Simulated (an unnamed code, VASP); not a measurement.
# Cross-check of ZrO2 between VASP and the unnamed code, part 2 of 3

Aim: how closely do two programs agree when they are given the same cell, functional and k mesh? The cell is taken from a series of VASP runs on this material, whose earlier steps may have relaxed, scaled or displaced it; both programs get it as it stands.

VASP 6.6.1 and the unnamed code.

So far. Step 2 (VASP: band structure, LDA, spin-orbit coupling): The run ends at a pressure of -7.42 GPa, with forces up to 0.051 eV/Å.

### 3. The unnamed code: band structure, LDA, spin-orbit coupling

Level of this step: the unnamed code beside VASP: Kohn-Sham DFT, plane waves, LDA, spin-orbit coupling (unnamed code).

The unnamed code runs on its fully relativistic PAW (standard-fr) files.

The same cell, functional (in two slightly different forms), mesh and smearing now go to the unnamed code, which takes its cutoff from its data sets.

Input file input.yaml:

```yaml
crystal:
  lattice:
    - [3.5961, 0.0, 0.0]
    - [0.0, 3.5961, 0.0]
    - [0.0, 0.0, 5.177]
  atoms:
    - { symbol: Zr, position: [0.5, 0.5, 0.5] }
    - { symbol: Zr, position: [0.0, 0.0, 0.0] }
    - { symbol: O, position: [0.5, 0.0, 0.797] }
    - { symbol: O, position: [0.5, 0.0, 0.297] }
    - { symbol: O, position: [0.0, 0.5, 0.703] }
    - { symbol: O, position: [0.0, 0.5, 0.203] }
hamiltonian:
  xc: lda
  pseudopotentials: { kind: paw_fr }
magnetization:
  noncollinear: true
  spin_orbit: true
kpoints:
  mp_grid: { grid: [6, 6, 4] }
  band_path:
    path:
      - [0.0, 0.0, 0.0]
      - [0.0, 0.14286, 0.0]
      - [0.0, 0.28571, 0.0]
      - [0.0, 0.5, 0.0]
      - [0.07143, 0.5, 0.0]
      - [0.28571, 0.5, 0.0]
      - [0.42857, 0.5, 0.0]
      - [0.42857, 0.42857, 0.0]
      - [0.28571, 0.28571, 0.0]
      - [0.21429, 0.21429, 0.0]
      - [0.07143, 0.07143, 0.0]
      - [0.0, 0.0, 0.0]
      - [0.0, 0.0, 0.14286]
      - [0.0, 0.0, 0.35714]
      - [0.0, 0.0, 0.5]
      - [0.0, 0.14286, 0.5]
      - [0.0, 0.28571, 0.5]
      - [0.0, 0.5, 0.5]
      - [0.07143, 0.5, 0.5]
      - [0.28571, 0.5, 0.5]
      - [0.42857, 0.5, 0.5]
      - [0.5, 0.5, 0.5]
      - [0.28571, 0.28571, 0.5]
      - [0.14286, 0.14286, 0.5]
      - [0.0, 0.5, 0.0]
      - [0.0, 0.5, 0.14286]
      - [0.0, 0.5, 0.35714]
      - [0.0, 0.5, 0.5]
      - [0.5, 0.5, 0.14286]
      - [0.5, 0.5, 0.28571]
      - [0.5, 0.5, 0.5]
    npoints: 1
scf:
  occupations: { method: gaussian, width: 0.03 }
  n_extra_bands: 18
output:
  forces: true
  stress: true
  eigenvalues: true
```

On the command line:

```console
$ dft run input.yaml --threads 4 --pin off --max-ram 9216MiB --backend cpu --events-out ev --progress --plain --runs-dir out
```

Numbers of over 12 decimals in the logs are rounded to 6 here.

Output:

```text
scf.n_extra_bands = 18 over 48 filled bands (N_el = 48.0): the run solves 66 bands
Engine: dft, aarch64-unknown-linux-gnu
Pseudopotentials: kind: paw_fr
Pseudopotential: Zr, paw_fr, valence charge 12, recommended cutoff 420 eV (normal), Zr.paw#standard-fr
Pseudopotential: O, paw_fr, valence charge 6, recommended cutoff 420 eV (normal), O.paw#standard-fr
Functional definition: SPW92
  exchange = slater_x
  correlation = pw_c
non-collinear run that drives no moment, with spin-orbit: no starting moment large enough to seed its density (crystal.atoms[].spin), no starting occupations that ask for one, no magnetisation constraint and no magnetic field, so the semilocal B_xc is pinned to zero
Crystal: 6 atoms, lattice volume = 66.949 Å³
Basis set: ecut = 420 eV, 1297 PW (Γ)
Bands: 66, of which v1, the nominal top of the filled ones, is band 48 counted from 1 (47 counted from 0)
Symmetry: 16 space group operations + 16 with time reversal
Magnetic group: BNS 137.508 (UNI 1168), of the structure as read, at distance tolerance 4.1e-5 Å
k-points: 30 of 144
Projection manifold: j_resolved (fully-relativistic pseudo-atomic orbitals)
Non-local potential: Zr, projectors of the file, l = 0: 3, l = 1: 4, l = 2: 4, l = 3: 4
Non-local potential: O, projectors of the file, l = 0: 2, l = 1: 4, l = 2: 2
PAW form: soft (Blöchl's): semilocal exchange-correlation on the pseudo side does not see the compensation charge
PAW frozen core: Zr, regenerated for the run's functional, and the local potential with it (the file was generated under x = pbe(κ = 0.804, μ = 0.219515), c = pbe(β = 0.066725))
PAW frozen core: O, regenerated for the run's functional, and the local potential with it (the file was generated under x = pbe(κ = 0.804, μ = 0.219515), c = pbe(β = 0.066725))
PAW one-centre angular grid: Zr, 590 points (default); XC on 64 Gauss nodes
PAW one-centre angular grid: O, 110 points (default); XC on 64 Gauss nodes
Initial density: superposition of atomic densities (chi_scale 0.1, normalization cell, long waves kept (reshape's long-wave potential 0.00 eV rms))
Initial wavefunctions: pseudopotential atomic-orbital guess
Functional: x = slater, c = lda
SCF iter   1: F=—  HF=-10389.148502 eV  |F-HF|=—  |Δ(HF+E_count)|=         —  Δρ=5.34e-2  dr2=1.61e0  dr2_m=0.00e0 (ungated)  ethr=3.10e-3  |M|=0.00e0 ∫|m|=0.00e0 μB  |m|>n=0.0e0 m-floor=0.0e0 τ_xc=0.0e0  β_m=0.30  ⟨swp⟩=5.9  Hψ=4593  notcnv=0
preconditioner: auto → Resta (q_TF=auto, 2.581 Å⁻¹)  ε∞=3.9  [insulator: Δε(μ)=4.040 eV  Ē_g=17.600 eV  σ=0.030 eV  W_gap=1.00  n_scr=20 (ndim 8)  ℏωp=30.1 eV  f_vac=0.000  D(μ)=0.00/eV (n_scr^D=0)  ε∞_Penn≈3.9]
spin=Noncollinear: Resta preconditioning applied to the charge; magnetization (m_x, m_y, m_z) channels mix plain (no charge-response kernel on spin).
SCF iter   2: F=—  HF=-10388.960866 eV  |F-HF|=—  |Δ(HF+E_count)|=   1.88e-1  Δρ=3.90e-2  dr2=7.86e-1  dr2_m=0.00e0 (ungated)  ethr=3.10e-3  |M|=0.00e0 ∫|m|=0.00e0 μB  |m|>n=0.0e0 m-floor=0.0e0 τ_xc=0.0e0  β_m=0.60  ⟨swp⟩=1.7  Hψ=1180  notcnv=0  defer=96
SCF iter   3: F=—  HF=-10388.811314 eV  |F-HF|=—  |Δ(HF+E_count)|=   1.50e-1  Δρ=1.12e-2  dr2=1.07e-1  dr2_m=0.00e0 (ungated)  ethr=1.64e-3  |M|=0.00e0 ∫|m|=0.00e0 μB  |m|>n=0.0e0 m-floor=0.0e0 τ_xc=0.0e0  β_m=0.58  ⟨swp⟩=2.9  Hψ=1651  notcnv=0  defer=292
SCF iter   4: F=—  HF=-10388.790328 eV  |F-HF|=—  |Δ(HF+E_count)|=   2.10e-2  Δρ=3.29e-3  dr2=6.07e-3  dr2_m=0.00e0 (ungated)  ethr=2.23e-4  |M|=0.00e0 ∫|m|=0.00e0 μB  |m|>n=0.0e0 m-floor=0.0e0 τ_xc=0.0e0  β_m=0.79  ⟨swp⟩=2.0  Hψ=1414  notcnv=0  defer=292
SCF iter   5: F=—  HF=-10388.790516 eV  |F-HF|=—  |Δ(HF+E_count)|=   1.89e-4  Δρ=5.43e-4  dr2=1.66e-4  dr2_m=0.00e0 (ungated)  ethr=1.26e-5  |M|=0.00e0 ∫|m|=0.00e0 μB  |m|>n=0.0e0 m-floor=0.0e0 τ_xc=0.0e0  β_m=0.89  ⟨swp⟩=2.0  Hψ=1536  notcnv=0  defer=292
SCF iter   6: F=—  HF=-10388.790585 eV  |F-HF|=—  |Δ(HF+E_count)|=   6.84e-5  Δρ=1.19e-4  dr2=8.22e-6  dr2_m=0.00e0 (ungated)  ethr=3.45e-7  |M|=0.00e0 ∫|m|=0.00e0 μB  |m|>n=0.0e0 m-floor=0.0e0 τ_xc=0.0e0  β_m=0.95  ⟨swp⟩=2.5  Hψ=1180  notcnv=0  defer=292
SCF iter   7: F=—  HF=-10388.790587 eV  |F-HF|=—  |Δ(HF+E_count)|=   2.02e-6  Δρ=1.38e-5  dr2=8.01e-8  dr2_m=0.00e0 (ungated)  ethr=2.08e-10  |M|=0.00e0 ∫|m|=0.00e0 μB  |m|>n=0.0e0 m-floor=0.0e0 τ_xc=0.0e0  β_m=0.97  ⟨swp⟩=8.9  Hψ=5159  notcnv=0
SCF iter   8: F=-10388.790587 eV  HF=-10388.790587 eV  |F-HF|=5.68e-10  |Δ(HF+E_count)|=   6.90e-8  Δρ=1.20e-6  dr2=4.90e-10  dr2_m=0.00e0 (ungated)  ethr=1.67e-10  |M|=0.00e0 ∫|m|=0.00e0 μB  |m|>n=0.0e0 m-floor=0.0e0 τ_xc=0.0e0  ⟨swp⟩=2.0  Hψ=2863  notcnv=0
SCF 1 converged in 8 iterations: F = -10388.790587 eV  dr2 = 4.90e-10
  greatest PAW one-centre occupation: 0.997 electrons in one spin orbital (limit 2), on the Zr atom at site 1 (counted from 0), in its partial waves of l = 0
NSCF: frozen V_eff on 31 k-points
SCF converged after 8 iterations
Magnetization: |M| = 0.0000 μB,  M = (+0.0000, +0.0000, +0.0000) μB
Absolute magnetization: 0.0000 μB (∫|m|)
  site 0: m = (+0.0000, +0.0000, +0.0000) μB, |m| = 0.0000 μB  (R = 0.86 Å)
  site 1: m = (+0.0000, +0.0000, +0.0000) μB, |m| = 0.0000 μB  (R = 0.86 Å)
  site 2: m = (+0.0000, +0.0000, +0.0000) μB, |m| = 0.0000 μB  (R = 0.86 Å)
  site 3: m = (+0.0000, +0.0000, +0.0000) μB, |m| = 0.0000 μB  (R = 0.86 Å)
  site 4: m = (+0.0000, +0.0000, +0.0000) μB, |m| = 0.0000 μB  (R = 0.86 Å)
  site 5: m = (+0.0000, +0.0000, +0.0000) μB, |m| = 0.0000 μB  (R = 0.86 Å)
Free energy (F): -10388.790587 eV
Harris-Foulkes:  -10388.790587 eV  (|F-HF|=5.68e-10)
Internal energy: -10388.790587 eV  (E = F + TS)
E sigma→0 (E₀):  -10388.790587 eV
Fermi energy:    12.902574 eV
--- Per-component energies (eV) ---
  E_band       = -149.893654
  E_kinetic    = 1370.023938
  E_local      = -2333.535912  (includes V_loc(G=0)·N_el)
  E_nonlocal   = 359.031110
  E_hartree    = 762.753974
  E_xc         = -615.332060
  E_vxc        = -759.830870  (∫ρ·V_xc dr)
  E_paw        = -6286.002843  (= ΣΔE_a)
  E_vpaw       = -311.099843  (= ΣTr[D̂ρ^β])
  E_aug_tail   = 0.010265  (compensation charges beyond the density's cutoff)
  E_ewald      = -3646.870405
  E_core_change = 1.131346  (= ΣΔE_core)
  E_smearing   = -0.000000  (= −TS)
  E_closure    = -0.000000  (closes the sum)
  Σ components = -10388.790587   (vs F -10388.790587, Δ=0.00e0)
--- Forces (eV/Å), atoms counted from 1 ---
  atom   1  Zr     0.00000000     0.00000000     0.00000000
  atom   2  Zr     0.00000000     0.00000000     0.00000000
  atom   3  O      0.00000000     0.00000000     0.07930808
  atom   4  O      0.00000000     0.00000000     0.07930808
  atom   5  O      0.00000000     0.00000000    -0.07930808
  atom   6  O      0.00000000     0.00000000    -0.07930808
  max |Σ_I F_I| component: 0.00e0 eV/Å
--- Stress (GPa, compression-positive) ---
       -7.874390       0.000000       0.000000
        0.000000      -7.874390       0.000000
        0.000000       0.000000      -6.881076
  P = ⅓ Tr σ = -7.5433 GPa (-75.433 kbar)
--- Band table (eV; the first three rows and the last of 30) ---
  k-point 0: bands = [... 44 lower, 10.8345, 10.8345, 10.8505, 10.8505, 14.8628, 14.8628, 15.3503, 15.3503, ... 14 higher]
  k-point 1: bands = [... 44 lower, 10.8641, 10.8641, 10.8784, 10.8784, 15.0234, 15.0234, 15.5924, 15.5924, ... 14 higher]
  k-point 2: bands = [... 44 lower, 10.9174, 10.9174, 10.9174, 10.9174, 15.4443, 15.4443, 15.4443, 15.4443, ... 14 higher]
  k-point 29: bands = [... 44 lower, 10.9122, 10.9122, 10.9122, 10.9122, 16.0444, 16.0444, 16.0444, 16.0444, ... 14 higher]
```

Elapsed: 13 s, on 4 threads of Arm Neoverse V2, shared host; peak memory 0.71 GiB; 47 s of CPU time.

In the SCF lines HF is the Harris–Foulkes energy and dr2 the Hartree energy of the density residual, in eV; the loop may stop once dr2 is under the threshold and the program's other checks hold. Hψ counts applications of the Hamiltonian.

### 4. Differences

Known differences besides the potentials themselves: spin-orbit coupling enters by fully relativistic files in the unnamed code and inside the spheres in VASP; the two LDA forms differ slightly; the cutoff is 420 eV in the unnamed code and 460 eV in VASP; VASP's log shows a relativistic correction to its local exchange, the unnamed code's none. Total energies have different zeros and are not compared.

Compared:

| quantity | unnamed code | VASP | difference |
| --- | --- | --- | --- |
| pressure (GPa) | -7.54 | -7.42 | -0.12 |
| pressure without the unnamed code's Pulay correction (GPa) | -8.56 | -7.42 | -1.13 |
| gap over the path points (eV) | 3.905 | 3.883 | +0.022 |

Forces (eV/Å; atoms numbered as in POSCAR):

| atom | unnamed code x, y, z | VASP x, y, z |
| --- | --- | --- |
| Zr1 | 0.000, 0.000, 0.000 | 0.000, 0.000, 0.000 |
| Zr2 | 0.000, 0.000, 0.000 | 0.000, 0.000, 0.000 |
| O3 | 0.000, 0.000, 0.079 | 0.000, 0.000, 0.051 |
| O4 | 0.000, 0.000, 0.079 | 0.000, 0.000, 0.051 |
| O5 | 0.000, 0.000, -0.079 | 0.000, 0.000, -0.051 |
| O6 | 0.000, 0.000, -0.079 | 0.000, 0.000, -0.051 |

Levels at points of the path, from each program's valence-band top (eV; 8 filled, then empty):

| k (reciprocal lattice) | unnamed code | VASP |
| --- | --- | --- |
| 0.000 0.000 0.000 | -0.57 -0.57 -0.15 -0.15 -0.12 -0.12 -0.11 -0.11 3.90 3.90 4.39 4.39 5.04 5.04 | -0.58 -0.58 -0.16 -0.16 -0.13 -0.13 -0.11 -0.11 3.88 3.88 4.38 4.38 5.02 5.02 |
| 0.000 0.143 0.000 | -0.66 -0.66 -0.52 -0.52 -0.19 -0.19 -0.07 -0.07 4.26 4.26 4.53 4.53 4.94 4.94 | -0.66 -0.66 -0.53 -0.53 -0.20 -0.20 -0.07 -0.07 4.24 4.24 4.52 4.52 4.92 4.92 |
| 0.000 0.286 0.000 | -1.28 -1.28 -0.75 -0.75 -0.24 -0.24 -0.02 -0.02 4.56 4.56 4.66 4.66 4.86 4.86 | -1.28 -1.28 -0.76 -0.76 -0.24 -0.24 -0.02 -0.02 4.55 4.55 4.64 4.64 4.84 4.84 |
| 0.000 0.500 0.000 | -1.46 -1.46 -1.46 -1.46 -0.12 -0.12 -0.12 -0.12 4.33 4.33 4.33 4.33 5.30 5.30 | -1.47 -1.47 -1.47 -1.47 -0.12 -0.12 -0.12 -0.12 4.31 4.31 4.31 4.31 5.29 5.29 |
| 0.071 0.500 0.000 | -1.38 -1.38 -1.35 -1.35 -0.14 -0.14 -0.13 -0.13 4.39 4.39 4.39 4.39 5.27 5.27 | -1.38 -1.38 -1.36 -1.36 -0.14 -0.14 -0.13 -0.13 4.37 4.37 4.37 4.37 5.26 5.26 |
| 0.286 0.500 0.000 | -0.62 -0.62 -0.60 -0.60 -0.41 -0.41 -0.39 -0.39 4.87 4.87 4.87 4.87 5.07 5.07 | -0.63 -0.63 -0.61 -0.61 -0.41 -0.41 -0.39 -0.39 4.85 4.85 4.85 4.85 5.06 5.06 |
| 0.429 0.500 0.000 | -0.79 -0.79 -0.76 -0.76 -0.34 -0.34 -0.34 -0.34 5.00 5.00 5.01 5.01 5.18 5.18 | -0.79 -0.79 -0.77 -0.77 -0.35 -0.35 -0.35 -0.35 4.99 4.99 5.00 5.00 5.17 5.17 |
| 0.429 0.429 0.000 | -0.90 -0.90 -0.61 -0.61 -0.47 -0.47 -0.29 -0.29 4.94 4.94 5.01 5.01 5.18 5.18 | -0.90 -0.90 -0.61 -0.61 -0.47 -0.47 -0.29 -0.29 4.93 4.93 5.00 5.00 5.16 5.16 |
| 0.286 0.286 0.000 | -0.98 -0.98 -0.29 -0.29 -0.23 -0.23 -0.07 -0.07 4.76 4.76 4.97 4.97 5.10 5.10 | -0.99 -0.99 -0.29 -0.29 -0.23 -0.23 -0.07 -0.07 4.75 4.75 4.96 4.96 5.08 5.08 |
| 0.214 0.214 0.000 | -0.98 -0.98 -0.28 -0.28 -0.17 -0.17 0.00 0.00 4.68 4.68 4.91 4.91 4.97 4.97 | -0.99 -0.99 -0.28 -0.28 -0.17 -0.17 0.00 0.00 4.67 4.67 4.89 4.89 4.96 4.96 |

The forces differ by 13 meV/Å r.m.s., which is 55.1 % of the r.m.s. force of 0.02 eV/Å (both taken over all components). Among the levels compared at these points, filled levels agree within 8 meV and empty ones within 22 meV. The unnamed code's pressure holds a Pulay correction of 1.01 GPa; VASP's holds none.

### 5. Further runs

Further runs change the set-up of one program: the unnamed code's method, potentials or start, or VASP's data sets, cutoff or form of LDA. The table gives the unnamed code less VASP for each quantity, since a change that brings one quantity closer may part another.

| run | r.m.s. force difference (meV/Å) | pressure (GPa) | gap over the path points (eV) | pressure without the unnamed code's Pulay correction (GPa) |
| --- | --- | --- | --- | --- |
| as above | 13 | -0.12 | 0.022 | -1.1 |
| cores kept as stored | 12 | 5.8e-4 | 0.024 | -0.93 |
| unnamed code's larger PAW set (cutoff 900 eV) | 13 | -0.073 | 0.021 | -0.18 |

Wall times of the further runs, in the table's order: the unnamed code 12 s and the unnamed code 42 s, on 4 threads of Arm Neoverse V2, shared host.

### 6. VASP: band structure, r2SCAN, spin-orbit coupling

The same path points are solved in both programs, so levels can be compared one by one.

Input file INCAR:

```
SYSTEM = ZrO2
PREC = Accurate
ENCUT = 460
EDIFF = 1E-06
NELM = 100
ISMEAR = 0
SIGMA = 0.03
LREAL = .FALSE.
ALGO = Normal
METAGGA = R2SCAN
LASPH = .TRUE.
LNONCOLLINEAR = .TRUE.
MAGMOM = 0 0 0 0 0 0 0 0 0 0 0 0 0 0 0 0 0 0
NBANDS = 60
GGA_COMPAT = .FALSE.
LSORBIT = .TRUE.
LMAXMIX = 4
LORBIT = 11
LWAVE = .FALSE.
LCHARG = .FALSE.
KPAR = 4
```

Input file POSCAR:

```
ZrO2
1.0
    3.5961000000      0.0000000000      0.0000000000
    0.0000000000      3.5961000000      0.0000000000
    0.0000000000      0.0000000000      5.1770000000
Zr O
2 4
Direct
    0.5000000000      0.5000000000      0.5000000000
    0.0000000000      0.0000000000      0.0000000000
    0.5000000000      0.0000000000      0.7970000000
    0.5000000000      0.0000000000      0.2970000000
    0.0000000000      0.5000000000      0.7030000000
    0.0000000000      0.5000000000      0.2030000000
```

Input file KPOINTS:

```
Automatic mesh
0
Gamma
6 6 4
0 0 0
```

Input file KPOINTS_OPT:

```
Line mode
8
Line-mode
Reciprocal
  0.00000000   0.00000000   0.00000000 GAMMA
  0.00000000   0.50000000   0.00000000 X

  0.00000000   0.50000000   0.00000000 X
  0.50000000   0.50000000   0.00000000 M

  0.50000000   0.50000000   0.00000000 M
  0.00000000   0.00000000   0.00000000 GAMMA

  0.00000000   0.00000000   0.00000000 GAMMA
  0.00000000   0.00000000   0.50000000 Z

  0.00000000   0.00000000   0.50000000 Z
  0.00000000   0.50000000   0.50000000 R

  0.00000000   0.50000000   0.50000000 R
  0.50000000   0.50000000   0.50000000 A

  0.50000000   0.50000000   0.50000000 A
  0.00000000   0.00000000   0.50000000 Z

  0.00000000   0.50000000   0.00000000 X
  0.00000000   0.50000000   0.50000000 R

  0.50000000   0.50000000   0.00000000 M
  0.50000000   0.50000000   0.50000000 A
```

Potentials, in the order of the species: Zr_sv and O (PBE family, release 64).

On the command line:

```console
$ mpirun -np 4 vasp_ncl
```

Output:

```text
[banner, memory and clock lines left out]
running    4 mpi-ranks, on    1 nodes
[...]
|                                                                             |
|               ----> ADVICE to this user running VASP <----                  |
|                                                                             |
|     You enforced a specific xc type in the INCAR file but a different       |
|     [... a line on the potential file left out ...]
|     I HOPE YOU KNOW WHAT YOU ARE DOING!                                     |
|                                                                             |

 LDA part: xc-table for (None), standard interpolation
 POSCAR, INCAR and KPOINTS ok, starting setup
[...]
entering main loop
       N       E                     dE             d eps       ncg     rms          rms(c)
DAV:   1     0.395665114895E+03    0.39567E+03   -0.26060E+04  3600   0.153E+03
DAV:   2    -0.841165291492E+02   -0.47978E+03   -0.46145E+03  4336   0.450E+02
[...]
1 F= -.92022652E+02 E0= -.92022652E+02  d E =-.524859E-24  mag=    -0.0000     0.0000     0.0000
 Start KPOINTS_OPT (optional k-point list driver)
k-point batch [1-30\72]
       N       E                     dE             ncg
DAV:   1     0.283563372577E+04   -0.20589E+05     3600
DAV:   2    -0.109660651206E+05   -0.13802E+05     4088
DAV:   3    -0.121746555311E+05   -0.12086E+04     5280
DAV:   4    -0.122471671586E+05   -0.72512E+02     5248
DAV:   5    -0.122511004670E+05   -0.39333E+01     4972
DAV:   6    -0.122511542982E+05   -0.53831E-01     5088
DAV:   7    -0.122511558590E+05   -0.15608E-02     4992
DAV:   8    -0.122511558936E+05   -0.34603E-04     4304
DAV:   9    -0.122511558945E+05   -0.92672E-06     2928
[...]
k-point batch [61-72\72]
       N       E                     dE             ncg
DAV:   1     0.250187190549E+05   -0.18581E+05     1440
DAV:   2     0.195484136401E+05   -0.54703E+04     1632
DAV:   3     0.190402400809E+05   -0.50817E+03     2100
DAV:   4     0.190126162943E+05   -0.27624E+02     2104
DAV:   5     0.190109837761E+05   -0.16325E+01     2008
DAV:   6     0.190109593218E+05   -0.24454E-01     2100
DAV:   7     0.190109586914E+05   -0.63033E-03     1992
DAV:   8     0.190109586745E+05   -0.16888E-04     1684
DAV:   9     0.190109586741E+05   -0.43922E-06     1144
```

Hardware: 4 MPI ranks of AMD EPYC 9R45 (Zen 5), shared host.

From OUTCAR (step 6):

```text
  Total        0.3876904      0.3876904      0.7940982      0.0000000      0.0000000     -0.0000000
  in kB        9.2779919      9.2779919     19.0039173      0.0000000      0.0000000     -0.0000000
  external PRESSURE =      12.5199670 kB  Pullay stress =       0.0000000 kB

 POSITION                                       TOTAL-FORCE (eV/Angst)
 -----------------------------------------------------------------------------------
      1.79805      1.79805      2.58850         0.000000      0.000000      0.000000
      0.00000      0.00000      0.00000         0.000000     -0.000000      0.000000
      1.79805      0.00000      4.12607         0.000000      0.000000      0.043188
      1.79805      0.00000      1.53757         0.000000      0.000000      0.043188
      0.00000      1.79805      3.63943         0.000000      0.000000     -0.043188
      0.00000      1.79805      1.05093         0.000000     -0.000000     -0.043188
 -----------------------------------------------------------------------------------
    total drift:                                0.000000      0.000000      0.000000

  FREE ENERGIE OF THE ION-ELECTRON SYSTEM (eV)
  ---------------------------------------------------
  free  energy   TOTEN  =       -92.0226519267 eV

  energy  without entropy=      -92.0226519267  energy(sigma->0) =      -92.02265193

 magnetization (x)
# of ion       s       p       d       tot
------------------------------------------
    1        0.000   0.000   0.000   0.000
    2        0.000   0.000   0.000   0.000
    3        0.000   0.000   0.000   0.000
    4        0.000   0.000   0.000   0.000
    5        0.000   0.000   0.000   0.000
    6        0.000   0.000   0.000   0.000
--------------------------------------------------
tot          0.000   0.000   0.000   0.000

 magnetization (y)
# of ion       s       p       d       tot
------------------------------------------
    1        0.000   0.000   0.000   0.000
    2        0.000   0.000   0.000   0.000
    3       -0.000   0.000   0.000  -0.000
    4        0.000   0.000   0.000   0.000
    5       -0.000   0.000   0.000  -0.000
    6        0.000   0.000   0.000   0.000
--------------------------------------------------
tot         -0.000   0.000   0.000   0.000

 magnetization (z)
# of ion       s       p       d       tot
------------------------------------------
    1       -0.000  -0.000   0.000  -0.000
    2        0.000  -0.000   0.000   0.000
    3       -0.000  -0.000   0.000  -0.000
    4       -0.000  -0.000   0.000  -0.000
    5       -0.000  -0.000   0.000  -0.000
    6       -0.000   0.000   0.000  -0.000
--------------------------------------------------
tot         -0.000  -0.000   0.000  -0.000

[... 2 parts as in an earlier step ...]

[... 1 further part left out ...]
[key lines of the parts left out:]
E-fermi :   6.3299
```

The PAW data sets were made with PBE, which is usual practice but a small mismatch for other functionals.

[end of part 2 of 3]

[Lines on the potential files, build, host, timing and source positions are cut from VASP's logs without a mark.]

[Logs are printed without paths, hosts, clocks, repeated set-up lines and the standing remarks that a program may print on its own settings, such as how far it seeks lower states.]

[Hosts, paths, dates, database ids (printed as entryN), source tags and the programs' standing remarks are cut or masked in the printed files.]
